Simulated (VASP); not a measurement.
A run of VASP 6.6.1 is set up as follows.

INCAR

```
SYSTEM = TiTeS
ALGO = Normal
EDIFF = 1E-7
ENCUT = 520
GGA = PS
ISIF = 2
ISMEAR = -1
LASPH = .TRUE.
LCHARG = .FALSE.
LREAL = .FALSE.
LWAVE = .FALSE.
NBANDS = 19
NELM = 60
PREC = Accurate
SIGMA = 0.05
```

File KPOINTS:

```
k-points
0
G
  9 9 4
  0 0 0
```

Contents of POSCAR:

```
TiTeS
1.0
    3.6035012298      0.0000000000      0.0000000000
   -1.8017506149      3.1207236076      0.0000000000
    0.0000000000      0.0000000000      6.5255863808
Te Ti S
1 1 1
Direct
    0.0000000000      0.0000000000      0.7470097000
    0.3333333333      0.6666666667      0.0332652300
    0.6666666667      0.3333333333      0.2197240700
```

Potentials or basis: VASP PAW PBE potentials, release 64 (Te, Ti_sv, S).

Launch:

```sh
$ cat potpaw_PBE.64/Te/POTCAR potpaw_PBE.64/Ti_sv/POTCAR potpaw_PBE.64/S/POTCAR > POTCAR
$ mpirun -np 1 vasp_std > vasp.out
```

Problem. What does it give for the largest force?

Solution. 0.177 eV/Å.

Problem. Predict the pressure.

Solution. -2.6 GPa.

Forces on the atoms (eV/Å):
```
Te   0.000  0.000  0.029
Ti   0.000  0.000  0.148
S    0.000  0.000 -0.177
```

Caveat: the PAW data sets were made with another functional, which shifts forces and pressure a little; this functional lacks dispersion, which binds the layers, so the pressure and a relaxed spacing across them are unreliable. The run has no spin-orbit coupling, so splittings on Te are missing.

The PBEsol single point behind this (3 atoms in its input) took 35 s of wall time on one MPI rank of Intel Xeon 6975P-C (Granite Rapids). The host was shared with other jobs.
